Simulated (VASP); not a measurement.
# NbAu2 (P6/mmm) in VASP: notebook

The runs below take NbAu2 through single point, relaxation of shape and atoms at fixed volume, with r2SCAN.

Program: VASP 6.6.1. These are calculated values, not measurements. Logs are shortened: lines on timing, memory, paths and dates and some standing lists are left out, and cuts for length are marked.

## Step 1: The cell of the first run

It takes space group P6/mmm (No. 191, hexagonal). The conventional cell has a = 4.614 Å, b = 4.614 Å, c = 2.716 Å, α = 90.00°, β = 90.00°, γ = 120.00°. Nb (site symmetry 6/mmm) has 2 Nb at 2.72 Å and 12 Au at 2.99 Å within 3.6 Å. Within 3.5 Å of Au (site symmetry -6m2) lie 5 Au at 2.66 to 2.72 Å and 6 Nb at 2.99 Å.

## Step 2: Single point, r2SCAN (16.69 Å³/atom)

The input, POSCAR:

```
NbAu2
1.0
    4.6140346196      0.0000000000      0.0000000000
   -2.3070173098      3.9958711945      0.0000000000
    0.0000000000      0.0000000000      2.7158967800
Nb Au
1 2
Direct
    0.0000000000      0.0000000000      0.0000000000
    0.3333333333      0.6666666667      0.5000000000
    0.6666666667      0.3333333333      0.5000000000
```

The input, INCAR.step1:

```
SYSTEM = NbAu2
PREC     = Accurate       ! precision mode
ENCUT    = 520            ! plane-wave cutoff, eV
ISMEAR   = 0              ! smearing method
SIGMA    = 0.1            ! smearing width, eV
LREAL    = .False.        ! projectors in reciprocal space
LASPH    = .True.         ! aspherical terms in the spheres
NELM     = 60             ! most SCF steps
NBANDS   = 24             ! bands
GGA      = PE             ! functional
ALGO     = Normal         ! electronic algorithm
EDIFF    = 1E-4           ! SCF threshold, eV
LWAVE    = .True.         ! write WAVECAR
LCHARG   = .False.        ! write CHGCAR
```

The input, INCAR.step2:

```
SYSTEM = NbAu2
PREC     = Accurate       ! precision mode
ENCUT    = 520            ! plane-wave cutoff, eV
EDIFF    = 1E-6           ! SCF threshold, eV
ISMEAR   = 0              ! smearing method
SIGMA    = 0.1            ! smearing width, eV
LREAL    = .False.        ! projectors in reciprocal space
LASPH    = .True.         ! aspherical terms in the spheres
NELM     = 60             ! most SCF steps
ALGO     = Normal         ! electronic algorithm
ISIF     = 2              ! what is computed and relaxed
LWAVE    = .False.        ! write WAVECAR
LCHARG   = .True.         ! write CHGCAR
METAGGA  = R2SCAN         ! meta-GGA
LMIXTAU  = .True.       
LELF     = .True.         ! ELF
LVHAR    = .True.       
NBANDS   = 24             ! bands
ISTART   = 1
```

The input, KPOINTS:

```
regular mesh
0
Gamma
  12 12 16
  0 0 0
```

Potentials or basis: VASP PAW PBE potentials, release 64 (Nb_sv, Au).

Run with:

```console
$ cat potpaw_PBE.64/Nb_sv/POTCAR potpaw_PBE.64/Au/POTCAR > POTCAR
$ cp INCAR.step1 INCAR
$ mpirun -np 1 vasp_std > vasp.out
$ cp INCAR.step2 INCAR
$ mpirun -np 1 vasp_std > vasp.out
```

OUTCAR:

```text
SYSTEM = NbAu2
   PREC = Accurate
   ENCUT = 520
   EDIFF = 1E-6
   ISMEAR = 0
   LREAL = .False.
   LASPH = .True.
   NELM = 60
   ISIF = 2
   METAGGA = R2SCAN
   ISTART = 1

 ion  position               nearest neighbor table
   1  0.000  0.000  0.000-   2 2.99   3 2.99   2 2.99   3 2.99   2 2.99   2 2.99   3 2.99   3 2.99
                             3 2.99   3 2.99   2 2.99   2 2.99
   2  0.333  0.667  0.500-   3 2.66   3 2.66   3 2.66   1 2.99   1 2.99   1 2.99   1 2.99   1 2.99
                             1 2.99
   3  0.667  0.333  0.500-   2 2.66   2 2.66   2 2.66   1 2.99   1 2.99   1 2.99   1 2.99   1 2.99
                             1 2.99

  LATTYP: Found a hexagonal cell.
 ALAT       =     4.6140346196
 C/A-ratio  =     0.5886164721

  Lattice vectors:

 A1 = (   4.6140346196,   0.0000000000,   0.0000000000)
 A2 = (  -2.3070173098,   3.9958711945,   0.0000000000)
 A3 = (   0.0000000000,   0.0000000000,   2.7158967800)

Analysis of symmetry for initial positions (statically):
=====================================================================
 Subroutine PRICEL returns:
 Original cell was already a primitive cell.

 Routine SETGRP: Setting up the symmetry group for a
 hexagonal supercell.

 Subroutine GETGRP returns: Found 24 space group operations
 (whereof 24 operations were pure point group operations)
 out of a pool of 24 trial point group operations.

The static configuration has the point symmetry D_6h.

Analysis of symmetry for dynamics (positions and initial velocities):
=====================================================================
 Subroutine PRICEL returns:
 Original cell was already a primitive cell.

 Routine SETGRP: Setting up the symmetry group for a
 hexagonal supercell.

 Subroutine GETGRP returns: Found 24 space group operations
 (whereof 24 operations were pure point group operations)
 out of a pool of 24 trial point group operations.

The dynamic configuration has the point symmetry D_6h.

 Subroutine INISYM returns: Found 24 space group operations
 (whereof 24 operations are pure point group operations),
 and found     1 'primitive' translations

----------------------------------------------------------------------------------------

                                     Primitive cell

  volume of cell :      50.0732
[... 87 lines left out ...]
   LSORBIT =      F    spin-orbit coupling
   LASPH  =      T    aspherical Exc in radial PAW
   ENCUT  =  520.0 eV  38.22 Ry    6.18 a.u.   8.58  8.58  5.05*2*pi/ulx,y,z
   NELM   =     60;   NELMIN=  2; NELMDL=  0     # of ELM steps
   EDIFF  = 0.1E-05   stopping-criterion for ELM
   LREAL  =      F    real-space projection
   EDIFFG = 0.1E-04   stopping-criterion for IOM
   NSW    =      0    number of steps for IOM
   IBRION =     -1    ionic relax: 0-MD 1-quasi-New 2-CG
   NFREE  =      0    steps in history (QN), initial steepest desc. (CG)
   ISIF   =      2    stress and relaxation
   ISYM   =      2    0-nonsym 1-usesym 2-fastsym
   POTIM  = 0.5000    time-step for ionic-motion
   TEBEG  =    0.0;   TEEND  =   0.0 temperature during run
   PSTRESS=    0.0 pullay stress
   NELECT =      35.0000    total number of electrons
   NUPDOWN=      -1.0000    fix difference up-down
   EMIN   =  10.00;   EMAX   =-10.00  energy-range for DOS
   EFERMI =   0.00;   METHOD = LEGACY
   ISMEAR =     0;   SIGMA  =   0.10  broadening in eV -4-tet -1-fermi 0-gaus
   EFERMI_NEDOS =   21; number of points for ismear=-14 and -15
   IALGO  =     38    algorithm
   IMIX   =      4    mixing-type and parameters
     AMIX     =   0.40;   BMIX     =  1.00
     AMIX_MAG =   1.60;   BMIX_MAG =  1.00
  volume/ion in A,a.u.               =      16.69       112.64
  Fermi-wavevector in a.u.,A,eV,Ry     =   1.452877  2.745540 28.719897  2.110853
  Thomas-Fermi vector in A             =   2.570209
   LORBIT       =      0    0 simple, 1 ext, 2 COOP (PROOUT), +10 PAW based schemes
   METAGGA = R2SCAN    functional components
   LHFCALC =     F    Hartree Fock is set to
   AEXX    =    0.0000 exact exchange contribution
   IVDW    =     0    specifies the selected vdW correction
   LEPSILON=     F    determine dielectric tensor
   LRPA    =     F    only Hartree local field effects (RPA)
 non-spin polarized calculation
 Gauss-broadening in eV      SIGMA  =   0.10
  energy-cutoff  :      520.00
  volume of cell :       50.07
 maximum number of plane-waves:      1384
 NGX is ok and might be reduce to    36
   NGX = 17   NGY = 17   NGZ = 11

 number of electron      34.9999994 magnetization

 Free energy of the ion-electron system (eV)
  ---------------------------------------------------
  ext. energy  EPLUGINS =         0.00000000
  ---------------------------------------------------
  free energy    TOTEN  =      -126.49698771 eV

  energy without entropy =     -126.49043017  energy(sigma->0) =     -126.49370894

 E-fermi :  11.4310     XC(G=0): -13.9733

 val. band max:       11.4268040872   @ k =   0.0833   0.0000   0.3750
 cond. band min:      11.4393560195   @ k =   0.3333   0.3333   0.3750
 fundamental gap:      0.0125519324
 Fermi energy:        11.4310311642

 k-point     1 :       0.0000    0.0000    0.0000
  band No.  band energies     occupation
      1     -46.1484      2.00000
      2     -21.5728      2.00000
      3     -21.5728      2.00000
      4     -20.5232      2.00000
      5       1.0555      2.00000
      6       3.5387      2.00000
[... 637 lines left out ...]
     23      16.9165      0.00000
     24      21.1240      0.00000

 [... further k-points ...]

------------------------ aborting loop because EDIFF is reached ----------------------------------------

  FORCE on cell =-STRESS in cart. coord.  units (eV):
  Direction    XX          YY          ZZ          XY          YZ          ZX
  --------------------------------------------------------------------------------------
  -------------------------------------------------------------------------------------
  Total        2.0290235      2.0290235      2.0791838      0.0000000     -0.0000000      0.0000000
  in kB       64.9220270     64.9220270     66.5269914      0.0000000     -0.0000000      0.0000000
  external PRESSURE =      65.4570151 kB  Pullay stress =       0.0000000 kB

 VOLUME and BASIS-vectors are now :
 -----------------------------------------------------------------------------
  energy-cutoff  :      520.00
  volume of cell :       50.07
      direct lattice vectors                 reciprocal lattice vectors
     4.614034620  0.000000000  0.000000000     0.216730060  0.125129158  0.000000000
    -2.307017310  3.995871194  0.000000000     0.000000000  0.250258317  0.000000000
     0.000000000  0.000000000  2.715896780     0.000000000  0.000000000  0.368202506

 POSITION                                       TOTAL-FORCE (eV/Angst)
 -----------------------------------------------------------------------------------
      0.00000      0.00000      0.00000         0.000000      0.000000      0.000000
     -0.00000      2.66391      1.35795        -0.000000      0.000000     -0.000000
      2.30702      1.33196      1.35795         0.000000     -0.000000      0.000000
 -----------------------------------------------------------------------------------
    total drift:                                0.000000      0.000000     -0.000000

  FREE ENERGIE OF THE ION-ELECTRON SYSTEM (eV)
  ---------------------------------------------------
  free  energy   TOTEN  =      -126.4969877064 eV

  energy  without entropy=     -126.4904301725  energy(sigma->0) =     -126.49370894
```

OUTCAR.step1:

```text
SYSTEM = NbAu2
   PREC = Accurate
   ENCUT = 520
   ISMEAR = 0
   LREAL = .False.
   LASPH = .True.
[... 877 lines left out ...]
      0.00000      0.00000      0.00000         0.000000      0.000000      0.000000
     -0.00000      2.66391      1.35795         0.000000     -0.000000     -0.000000
      2.30702      1.33196      1.35795        -0.000000      0.000000      0.000000
 -----------------------------------------------------------------------------------
    total drift:                                0.000000      0.000000     -0.000000

  FREE ENERGIE OF THE ION-ELECTRON SYSTEM (eV)
  ---------------------------------------------------
  free  energy   TOTEN  =       -17.0350182754 eV

  energy  without entropy=      -17.0289889142  energy(sigma->0) =      -17.03200359
```

OSZICAR.step1:

```text
N       E                     dE             d eps       ncg     rms          rms(c)
DAV:   1     0.292716254862E+03    0.29272E+03   -0.18479E+04  8208   0.145E+03
DAV:   2    -0.733554495263E+01   -0.30005E+03   -0.28965E+03  9640   0.435E+02
DAV:   3    -0.185101611800E+02   -0.11175E+02   -0.10886E+02 12768   0.736E+01
DAV:   4    -0.188690120515E+02   -0.35885E+00   -0.35790E+00 11168   0.120E+01
DAV:   5    -0.188779719791E+02   -0.89599E-02   -0.89580E-02 12328   0.179E+00    0.155E+01
DAV:   6    -0.173401651733E+02    0.15378E+01   -0.47941E+00  8928   0.182E+01    0.101E+01
DAV:   7    -0.170938286529E+02    0.24634E+00   -0.10176E+00 11104   0.868E+00    0.469E+00
DAV:   8    -0.170389566618E+02    0.54872E-01   -0.20630E-01  9296   0.371E+00    0.240E+00
DAV:   9    -0.170354462364E+02    0.35104E-02   -0.19348E-02 10240   0.118E+00    0.340E-01
DAV:  10    -0.170349918729E+02    0.45436E-03   -0.12287E-03 12064   0.302E-01    0.101E-01
DAV:  11    -0.170350182754E+02   -0.26403E-04   -0.10179E-04  5944   0.814E-02
   1 F= -.17035018E+02 E0= -.17032004E+02  d E =-.602936E-02
```

Wall time 4.1 min (1 thread of Intel Xeon 6975P-C (Granite Rapids), shared host); peak memory 0.31 GiB.

Results:

| Property | Result |
| --- | --- |
| Free energy | -126.4970 eV |
| Pressure | 6.5 GPa |
| Band gap on the k mesh | zero (an odd number of electrons rules out a gap without spin polarisation) |

Stress tensor (GPa, compression positive):
```
6.49 0.00 0.00
0.00 6.49 0.00
0.00 0.00 6.65
```

Caveat: the cell stands under pressure; the PAW data sets were made with another functional, which shifts forces and pressure a little; spin-orbit coupling is left out, which moves the levels of the heavy elements.

## Step 3: Single point, r2SCAN

This run uses another cell than the first one, of 17.21 Å³/atom.

The input, POSCAR:

```
NbAu2
1.0
    4.6611198576      0.0000000000      0.0000000000
   -2.3305599288      4.0366482067      0.0000000000
    0.0000000000      0.0000000000      2.7436119266
Nb Au
1 2
Direct
    0.0000000000      0.0000000000      0.0000000000
    0.3333333333      0.6666666667      0.5000000000
    0.6666666667      0.3333333333      0.5000000000
```

The input, INCAR.step1:

```
PREC = Accurate
ENCUT = 520
ISMEAR = 0
SIGMA = 0.1
LREAL = F
LASPH = T
NELM = 100
NBANDS = 24
GGA = PE
ALGO = Normal
EDIFF = 1E-4
LWAVE = T
LCHARG = F
```

The input, INCAR.step2:

```
PREC = Accurate
ENCUT = 520
EDIFF = 1E-6
ISMEAR = 0
SIGMA = 0.1
LREAL = F
LASPH = T
NELM = 100
ALGO = Normal
ISIF = 2
LWAVE = F
LCHARG = F
METAGGA = R2SCAN
LMIXTAU = T
NBANDS = 24
ISTART = 1
```

The input, KPOINTS:

```
regular mesh
0
Gamma
  12 12 16
```

Potentials or basis: VASP PAW PBE potentials, release 64 (Nb_sv, Au).

Run with:

```console
$ cat potpaw_PBE.64/Nb_sv/POTCAR potpaw_PBE.64/Au/POTCAR > POTCAR
$ cp INCAR.step1 INCAR
$ mpirun -np 1 vasp_std > vasp.out
$ cp INCAR.step2 INCAR
$ mpirun -np 1 vasp_std > vasp.out
```

Run time: 4 min. Hardware: 1 thread of Intel Xeon 6975P-C (Granite Rapids), shared host; peak memory 0.32 GiB.

Results (log left out):

```
Free energy            : -126.5288 eV
Pressure               : 0.1 GPa
Band gap on the k mesh : zero (an odd number of electrons rules out a gap without spin polarisation)
```

Levels at points of the mesh, in eV from the Fermi level:
| k point | band 15 | band 16 | band 17 | band 18 | band 19 | band 20 | band 21 | band 22 |
| --- | --- | --- | --- | --- | --- | --- | --- | --- |
| (0.00, 0.00, 0.00) | -3.58 | -2.62 | -2.20 | -2.20 | 2.76 | 2.86 | 2.86 | 6.12 |
| (0.50, 0.00, 0.00) | -3.32 | -3.05 | -2.45 | -0.74 | 0.60 | 0.69 | 2.54 | 2.92 |
| (0.00, 0.00, 0.50) | -2.05 | 0.07 | 0.07 | 0.30 | 1.69 | 1.69 | 5.76 | 5.99 |
| (0.50, 0.00, 0.50) | -2.49 | -1.15 | -0.90 | 0.51 | 0.83 | 1.28 | 2.71 | 4.45 |

Caveat: the PAW data sets were made with another functional, which shifts forces and pressure a little; spin-orbit coupling is left out, which moves the levels of the heavy elements.

(Continued in part 2 of 2.)

The gap in the log of VASP goes by the Fermi energy; the results here count the filled bands.